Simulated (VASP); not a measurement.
# Ti2CuSb3 (P-4m2) in VASP: single point with PBEsol

Aim: the single point of Ti2CuSb3 with PBEsol.

Program: VASP 6.6.1. These are calculated values, not measurements. Logs are shortened: lines on timing, memory, paths and dates and some standing lists are left out, and cuts for length are marked.

**1. The cell of the first run**

The structure is tetragonal, space group P-4m2 (No. 115). Conventional cell: a = 3.749 Å, b = 3.749 Å, c = 8.171 Å, α = 90.00°, β = 90.00°, γ = 90.00°. Within 3.8 Å of Ti (site symmetry 2mm) lie 7 Sb at 2.81 to 2.96 Å and 2 Cu at 2.85 Å and 4 Ti at 3.75 Å. Within 3.6 Å of Cu (site symmetry -4m2) lie 8 Sb at 2.65 to 3.59 Å and 4 Ti at 2.85 Å. Within 3.8 Å of Sb (site symmetry 2mm) lie 5 Ti at 2.81 to 2.96 Å and 10 Sb at 3.35 to 3.75 Å and 2 Cu at 3.59 Å. Sb (site symmetry -4m2) has 4 Cu at 2.65 Å and 4 Ti at 2.85 Å and 4 Sb at 3.59 Å within 3.6 Å.

**2. Single point, PBEsol**

File POSCAR:

```
Ti2CuSb3
1.0
    3.7487213827      0.0000000000      0.0000000000
    0.0000000000      3.7487213827      0.0000000000
    0.0000000000      0.0000000000      8.1714280564
Ti Cu Sb
2 1 3
Direct
    0.0000000000      0.5000000000      0.7375011777
    0.5000000000      0.0000000000      0.2624988223
    0.0000000000      0.0000000000      0.0000000000
    0.0000000000      0.5000000000      0.3751423662
    0.5000000000      0.0000000000      0.6248576338
    0.5000000000      0.5000000000      0.0000000000
```

File INCAR.step1:

```
SYSTEM = Ti2CuSb3
PREC     = Accurate       ! precision mode
ENCUT    = 520            ! plane-wave cutoff, eV
EDIFF    = 1E-7           ! SCF threshold, eV
ISMEAR   = 0              ! smearing method
SIGMA    = 0.1            ! smearing width, eV
LREAL    = .FALSE.        ! projectors in reciprocal space
LASPH    = .TRUE.         ! aspherical terms in the spheres
NELM     = 80             ! most SCF steps
ALGO     = Normal         ! electronic algorithm
ISIF     = 2              ! what is computed and relaxed
LWAVE    = .FALSE.        ! write WAVECAR
LCHARG   = .TRUE.         ! write CHGCAR
LMAXMIX  = 4              ! l up to which the mixer works
GGA      = PS             ! functional
NBANDS   = 34             ! bands
```

File KPOINTS.step1:

```
regular mesh
0
G
  10 10 6
  0 0 0
```

File INCAR.step2:

```
SYSTEM = Ti2CuSb3
PREC     = Accurate       ! precision mode
ENCUT    = 520            ! plane-wave cutoff, eV
EDIFF    = 1E-7           ! SCF threshold, eV
ISMEAR   = -5             ! smearing method
SIGMA    = 0.1            ! smearing width, eV
LREAL    = .FALSE.        ! projectors in reciprocal space
LASPH    = .TRUE.         ! aspherical terms in the spheres
NELM     = 80             ! most SCF steps
ALGO     = Normal         ! electronic algorithm
ISIF     = 2              ! what is computed and relaxed
LWAVE    = .FALSE.        ! write WAVECAR
LCHARG   = .FALSE.        ! write CHGCAR
LMAXMIX  = 4              ! l up to which the mixer works
GGA      = PS             ! functional
LORBIT   = 10             ! projections on sites
NEDOS    = 1001           ! points of the DOS
ICHARG   = 11             ! starting density
```

File KPOINTS.step2:

```
regular mesh
0
G
  15 15 9
  0 0 0
```

Potentials or basis: VASP PAW PBE potentials, release 64 (Ti_sv, Cu, Sb).

Started as:

```console
cat potpaw_PBE.64/Ti_sv/POTCAR potpaw_PBE.64/Cu/POTCAR potpaw_PBE.64/Sb/POTCAR > POTCAR
cp INCAR.step1 INCAR
cp KPOINTS.step1 KPOINTS
mpirun -np 1 vasp_std > vasp.out
cp INCAR.step2 INCAR
cp KPOINTS.step2 KPOINTS
mpirun -np 1 vasp_std > vasp.out
```

OUTCAR:

```text
SYSTEM = Ti2CuSb3
   PREC = Accurate
   ENCUT = 520
   EDIFF = 1E-7
   ISMEAR = -5
   LREAL = .FALSE.
   LASPH = .TRUE.
   NELM = 80
   ISIF = 2
   GGA = PS
   LORBIT = 10
   ICHARG = 11

 ion  position               nearest neighbor table
   1  0.000  0.500  0.738-   5 2.81   5 2.81   5 2.81   5 2.81   3 2.85   6 2.85   6 2.85   3 2.85
                             4 2.96
   2  0.500  0.000  0.262-   4 2.81   4 2.81   4 2.81   4 2.81   6 2.85   3 2.85   6 2.85   3 2.85
                             5 2.96
   3  0.000  0.000  0.000-   6 2.65   6 2.65   6 2.65   6 2.65   2 2.85   2 2.85   1 2.85   1 2.85

   4  0.000  0.500  0.375-   2 2.81   2 2.81   2 2.81   2 2.81   1 2.96   5 3.35   5 3.35   5 3.35
                             5 3.35   6 3.59   6 3.59
   5  0.500  0.000  0.625-   1 2.81   1 2.81   1 2.81   1 2.81   2 2.96   4 3.35   4 3.35   4 3.35
                             4 3.35   6 3.59   6 3.59
   6  0.500  0.500  0.000-   3 2.65   3 2.65   3 2.65   3 2.65   2 2.85   1 2.85   1 2.85   2 2.85
                             4 3.59   5 3.59   4 3.59   5 3.59

  LATTYP: Found a simple tetragonal cell.
 ALAT       =     3.7487213827
 C/A-ratio  =     2.1797907132

  Lattice vectors:

 A1 = (   3.7487213827,   0.0000000000,   0.0000000000)
 A2 = (   0.0000000000,   3.7487213827,   0.0000000000)
 A3 = (   0.0000000000,   0.0000000000,   8.1714280564)

Analysis of symmetry for initial positions (statically):
=====================================================================
 Subroutine PRICEL returns:
 Original cell was already a primitive cell.

 Routine SETGRP: Setting up the symmetry group for a
 simple tetragonal supercell.

 Subroutine GETGRP returns: Found  8 space group operations
 (whereof  8 operations were pure point group operations)
 out of a pool of 16 trial point group operations.

The static configuration has the point symmetry D_2d.

Analysis of symmetry for dynamics (positions and initial velocities):
=====================================================================
 Subroutine PRICEL returns:
 Original cell was already a primitive cell.

 Routine SETGRP: Setting up the symmetry group for a
 simple tetragonal supercell.

 Subroutine GETGRP returns: Found  8 space group operations
 (whereof  8 operations were pure point group operations)
 out of a pool of 16 trial point group operations.

The dynamic configuration has the point symmetry D_2d.

 Subroutine INISYM returns: Found  8 space group operations
 (whereof  8 operations are pure point group operations),
 and found     1 'primitive' translations

----------------------------------------------------------------------------------------

                                     Primitive cell

  volume of cell :     114.8324

  direct lattice vectors                    reciprocal lattice vectors
     3.748721383  0.000000000  0.000000000     0.266757622  0.000000000  0.000000000
     0.000000000  3.748721383  0.000000000     0.000000000  0.266757622  0.000000000
     0.000000000  0.000000000  8.171428056     0.000000000  0.000000000  0.122377630

  length of vectors
     3.748721383  3.748721383  8.171428056     0.266757622  0.266757622  0.122377630

  position of ions in fractional coordinates (direct lattice)
     0.000000000  0.500000000  0.737501178
     0.500000000  0.000000000  0.262498822
     0.000000000  0.000000000  0.000000000
     0.000000000  0.500000000  0.375142366
     0.500000000  0.000000000  0.624857634
     0.500000000  0.500000000  0.000000000

  ion indices of the primitive-cell ions
   primitive index   ion index
                 1           1
                 2           2
                 3           3
                 4           4
                 5           5
                 6           6

----------------------------------------------------------------------------------------

 KPOINTS: regular mesh

Automatic generation of k-mesh.
 Grid dimensions read from file:
 generate k-points for:   15   15    9

 Generating k-lattice:

  Cartesian coordinates                     Fractional coordinates (reciprocal lattice)
     0.017783841  0.000000000  0.000000000     0.066666667  0.000000000  0.000000000
     0.000000000  0.017783841  0.000000000     0.000000000  0.066666667  0.000000000
     0.000000000  0.000000000  0.013597514     0.000000000  0.000000000  0.111111111

  Length of vectors
     0.017783841  0.017783841  0.013597514

  Shift w.r.t. Gamma in fractional coordinates (k-lattice)
     0.000000000  0.000000000  0.000000000

 TETIRR: Found   3013 inequivalent tetrahedra from    12150

 Subroutine IBZKPT returns following result:
 ===========================================

 Found    180 irreducible k-points:

 Following reciprocal coordinates:
            Coordinates               Weight
  0.000000  0.000000  0.000000      1.000000
  0.066667  0.000000  0.000000      4.000000
  0.133333  0.000000  0.000000      4.000000
  0.200000  0.000000  0.000000      4.000000
  0.266667  0.000000  0.000000      4.000000
  0.333333  0.000000  0.000000      4.000000
[... 16 lines left out ...]
  0.266667  0.200000  0.000000      8.000000
  0.333333  0.200000  0.000000      8.000000
 [... further k-points ...]
   k-points           NKPTS =    180   k-points in BZ     NKDIM =    180   number of bands    NBANDS=     30
   number of dos      NEDOS =   1001   number of ions     NIONS =      6
   total plane-waves  NPLWV =  50176
   dimension x,y,z NGX =    28 NGY =   28 NGZ =   64
   dimension x,y,z NGXF=    56 NGYF=   56 NGZF=  128
   ions per type =               2   1   3
   NGX,Y,Z   is equivalent  to a cutoff of  12.42, 12.42, 13.02 a.u.
   NGXF,Y,Z  is equivalent  to a cutoff of  24.83, 24.83, 26.04 a.u.
 SYSTEM =  Ti2CuSb3
   PREC   = accura    normal or accurate (medium, high low for compatibility)
   ISTART =      0    job   : 0-new  1-cont  2-samecut
   ICHARG =     11    charge: 1-file 2-atom 10-const
   ISPIN  =      1    spin polarized calculation?
   LNONCOLLINEAR =      F non collinear calculations
   LSORBIT =      F    spin-orbit coupling
   LASPH  =      T    aspherical Exc in radial PAW
   ENCUT  =  520.0 eV  38.22 Ry    6.18 a.u.   6.97  6.97 15.19*2*pi/ulx,y,z
   NELM   =     80;   NELMIN=  2; NELMDL=  0     # of ELM steps
   EDIFF  = 0.1E-06   stopping-criterion for ELM
   LREAL  =      F    real-space projection
   EDIFFG = 0.1E-05   stopping-criterion for IOM
   NSW    =      0    number of steps for IOM
   IBRION =     -1    ionic relax: 0-MD 1-quasi-New 2-CG
   NFREE  =      0    steps in history (QN), initial steepest desc. (CG)
   ISIF   =      2    stress and relaxation
   ISYM   =      2    0-nonsym 1-usesym 2-fastsym
   POTIM  = 0.5000    time-step for ionic-motion
   TEBEG  =    0.0;   TEEND  =   0.0 temperature during run
   PSTRESS=    0.0 pullay stress
   NELECT =      50.0000    total number of electrons
   NUPDOWN=      -1.0000    fix difference up-down
   EMIN   =  10.00;   EMAX   =-10.00  energy-range for DOS
   EFERMI =   0.00;   METHOD = LEGACY
   ISMEAR =    -5;   SIGMA  =   0.10  broadening in eV -4-tet -1-fermi 0-gaus
   EFERMI_NEDOS =   21; number of points for ismear=-14 and -15
   IALGO  =     38    algorithm
   IMIX   =      4    mixing-type and parameters
     AMIX     =   0.40;   BMIX     =  1.00
     AMIX_MAG =   1.60;   BMIX_MAG =  1.00
  volume/ion in A,a.u.               =      19.14       129.15
  Fermi-wavevector in a.u.,A,eV,Ry     =   1.240824  2.344817 20.948120  1.539643
  Thomas-Fermi vector in A             =   2.375248
   LORBIT       =     10    0 simple, 1 ext, 2 COOP (PROOUT), +10 PAW based schemes
   GGA     = PS    functional components
   LHFCALC =     F    Hartree Fock is set to
   AEXX    =    0.0000 exact exchange contribution
   IVDW    =     0    specifies the selected vdW correction
   LEPSILON=     F    determine dielectric tensor
   LRPA    =     F    only Hartree local field effects (RPA)
 non-spin polarized calculation
 Fermi weights with tetrahedron method with Bloechl corrections
  energy-cutoff  :      520.00
  volume of cell :      114.83
 maximum number of plane-waves:      3117
 NGX is ok and might be reduce to    28

 number of electron      49.9999991 magnetization

 Free energy of the ion-electron system (eV)
  ---------------------------------------------------
  ext. energy  EPLUGINS =         0.00000000
  ---------------------------------------------------
  free energy    TOTEN  =       -36.79555481 eV

  energy without entropy =      -36.79555481  energy(sigma->0) =      -36.79555481

 E-fermi :   9.2069     XC(G=0): -11.3899

 val. band max:        9.2256160306   @ k =   0.4000   0.1333   0.4444
 cond. band min:       9.1997628435   @ k =   0.4667   0.3333   0.2222
 fundamental gap:     -0.0258531871
 Fermi energy:         9.2069270152

 k-point     1 :       0.0000    0.0000    0.0000
  band No.  band energies     occupation
      1     -47.4543      2.00000
      2     -47.4540      2.00000
      3     -23.8698      2.00000
      4     -23.8614      2.00000
      5     -23.8601      2.00000
      6     -23.8601      2.00000
[... 22 lines left out ...]
     29      10.2694      0.00000
     30      11.1356      0.00000

 k-point     2 :       0.0667    0.0000    0.0000
  band No.  band energies     occupation
      1     -47.4542      2.00000
      2     -47.4539      2.00000
      3     -23.8695      2.00000
      4     -23.8615      2.00000
      5     -23.8614      2.00000
      6     -23.8599      2.00000
[... 22 lines left out ...]
     29      10.3325      0.00000
     30      11.1188      0.00000

 k-point     3 :       0.1333    0.0000    0.0000
  band No.  band energies     occupation
      1     -47.4540      2.00000
      2     -47.4537      2.00000
      3     -23.8689      2.00000
      4     -23.8654      2.00000
      5     -23.8612      2.00000
      6     -23.8592      2.00000
[... 22 lines left out ...]
     29      10.5104      0.00000
     30      11.0214      0.00000

 k-point     4 :       0.2000    0.0000    0.0000
  band No.  band energies     occupation
      1     -47.4537      2.00000
      2     -47.4534      2.00000
      3     -23.8717      2.00000
      4     -23.8675      2.00000
      5     -23.8609      2.00000
      6     -23.8584      2.00000
[... 616 lines left out ...]
     29      10.8607      0.00000
     30      11.3147      0.00000

 k-point    23 :       0.2667    0.2000    0.0000
  band No.  band energies     occupation
      1     -47.4526      2.00000
      2     -47.4525      2.00000
      3     -23.8765      2.00000
      4     -23.8687      2.00000
      5     -23.8641      2.00000
      6     -23.8598      2.00000
[... 22 lines left out ...]
     29      10.9697      0.00000
     30      11.3647      0.00000

 k-point    24 :       0.3333    0.2000    0.0000
  band No.  band energies     occupation
      1     -47.4523      2.00000
      2     -47.4521      2.00000
      3     -23.8828      2.00000
      4     -23.8677      2.00000
      5     -23.8628      2.00000
      6     -23.8595      2.00000
[... 22 lines left out ...]
     29      11.0801      0.00000
     30      11.1179      0.00000

 [... further k-points ...]
[... 5 lines left out ...]
  --------------------------------------------------------------------------------------
  -------------------------------------------------------------------------------------
  Total        0.0044153      0.0044153     -0.0829191      0.0000000      0.0000000     -0.0000000
  in kB        0.0616033      0.0616033     -1.1569140      0.0000000      0.0000000     -0.0000000
  external PRESSURE =      -0.3445691 kB  Pullay stress =       0.0000000 kB

 VOLUME and BASIS-vectors are now :
 -----------------------------------------------------------------------------
  energy-cutoff  :      520.00
  volume of cell :      114.83
      direct lattice vectors                 reciprocal lattice vectors
     3.748721383  0.000000000  0.000000000     0.266757622  0.000000000  0.000000000
     0.000000000  3.748721383  0.000000000     0.000000000  0.266757622  0.000000000
     0.000000000  0.000000000  8.171428056     0.000000000  0.000000000  0.122377630

 POSITION                                       TOTAL-FORCE (eV/Angst)
 -----------------------------------------------------------------------------------
      0.00000      1.87436      6.02644        -0.000000      0.000000     -0.017855
      1.87436      0.00000      2.14499         0.000000      0.000000      0.017855
      0.00000      0.00000      0.00000        -0.000000     -0.000000      0.000000
      0.00000      1.87436      3.06545        -0.000000      0.000000     -0.008062
      1.87436      0.00000      5.10598        -0.000000      0.000000      0.008062
      1.87436      1.87436      0.00000        -0.000000      0.000000      0.000000
 -----------------------------------------------------------------------------------
    total drift:                                0.000000     -0.000000      0.000000

  FREE ENERGIE OF THE ION-ELECTRON SYSTEM (eV)
  ---------------------------------------------------
  free  energy   TOTEN  =       -36.7955548054 eV

  energy  without entropy=      -36.7955548054  energy(sigma->0) =      -36.79555481

 total charge

# of ion       s       p       d       tot
------------------------------------------
    1        2.161   6.108   1.971  10.240
    2        2.161   6.108   1.971  10.240
    3        0.476   0.361   9.173  10.011
    4        1.145   1.310   0.048   2.502
    5        1.145   1.310   0.048   2.502
    6        1.117   1.338   0.066   2.522
--------------------------------------------------
tot          8.206  16.535  13.276  38.016
```

Wall time 11 min (1 thread of Intel Xeon 8481C, shared host); peak memory 0.67 GiB.

What came out:

```
Valence electrons inside the program's atomic spheres : Ti 10.24; Cu 10.01; Sb 2.50, 2.52 (each value once)
```

Caveat: the PAW data sets were made with another functional, which shifts forces and pressure a little; spin-orbit coupling is left out, which moves the levels of the heavy elements.
